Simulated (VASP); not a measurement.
SrFe2As2, 5 atoms in the cell. It takes space group I4/mmm (No. 139, tetragonal). Conventional cell: a = 3.924 Å, b = 3.924 Å, c = 12.364 Å, α = 90.00°, β = 90.00°, γ = 90.00°. Sr (site symmetry 4/mmm) has 8 As at 3.27 Å and 8 Fe at 3.66 Å as nearest neighbours. Around As (site symmetry 4mm) lie 4 Fe at 2.39 Å. Fe (site symmetry -4m2) has 4 As at 2.39 Å as nearest neighbours. 

| Quantity | Value |
| --- | --- |
| Program | VASP 6.6.1 |
| Task | single point |
| Functional | PBE |
| Potentials or basis | VASP PAW PBE potentials, release 64 (Sr_sv, As, Fe) |
| Cutoff | 520 eV |
| k mesh | 10 × 10 × 10 |
| Occupations | gaussian, width 0.011 eV |
| Spin | collinear spin, ferromagnetic start |
| Starting moments | [0.0, 0.0, 0.0, 3.0, 3.0] μB |
| Further INCAR settings | ALGO = Fast; EDIFF = 1e-06 |

Potentials or basis: VASP PAW PBE potentials, release 64 (Sr_sv, As, Fe).

Command:

```console
$ cat potpaw_PBE.64/Sr_sv/POTCAR potpaw_PBE.64/As/POTCAR potpaw_PBE.64/Fe/POTCAR > POTCAR
$ mpirun -np 1 vasp_std > vasp.out
```

Hardware: 1 thread of Intel(R) Xeon(R) Platinum 8488C (Sapphire Rapids), on a shared host.

Task: How long does it take, and how much memory?

Result: Wall time 24 min on 1 thread of Intel(R) Xeon(R) Platinum 8488C (Sapphire Rapids) (shared host), peak memory 0.74 GiB. Counts: scf iterations 24, k points 102.
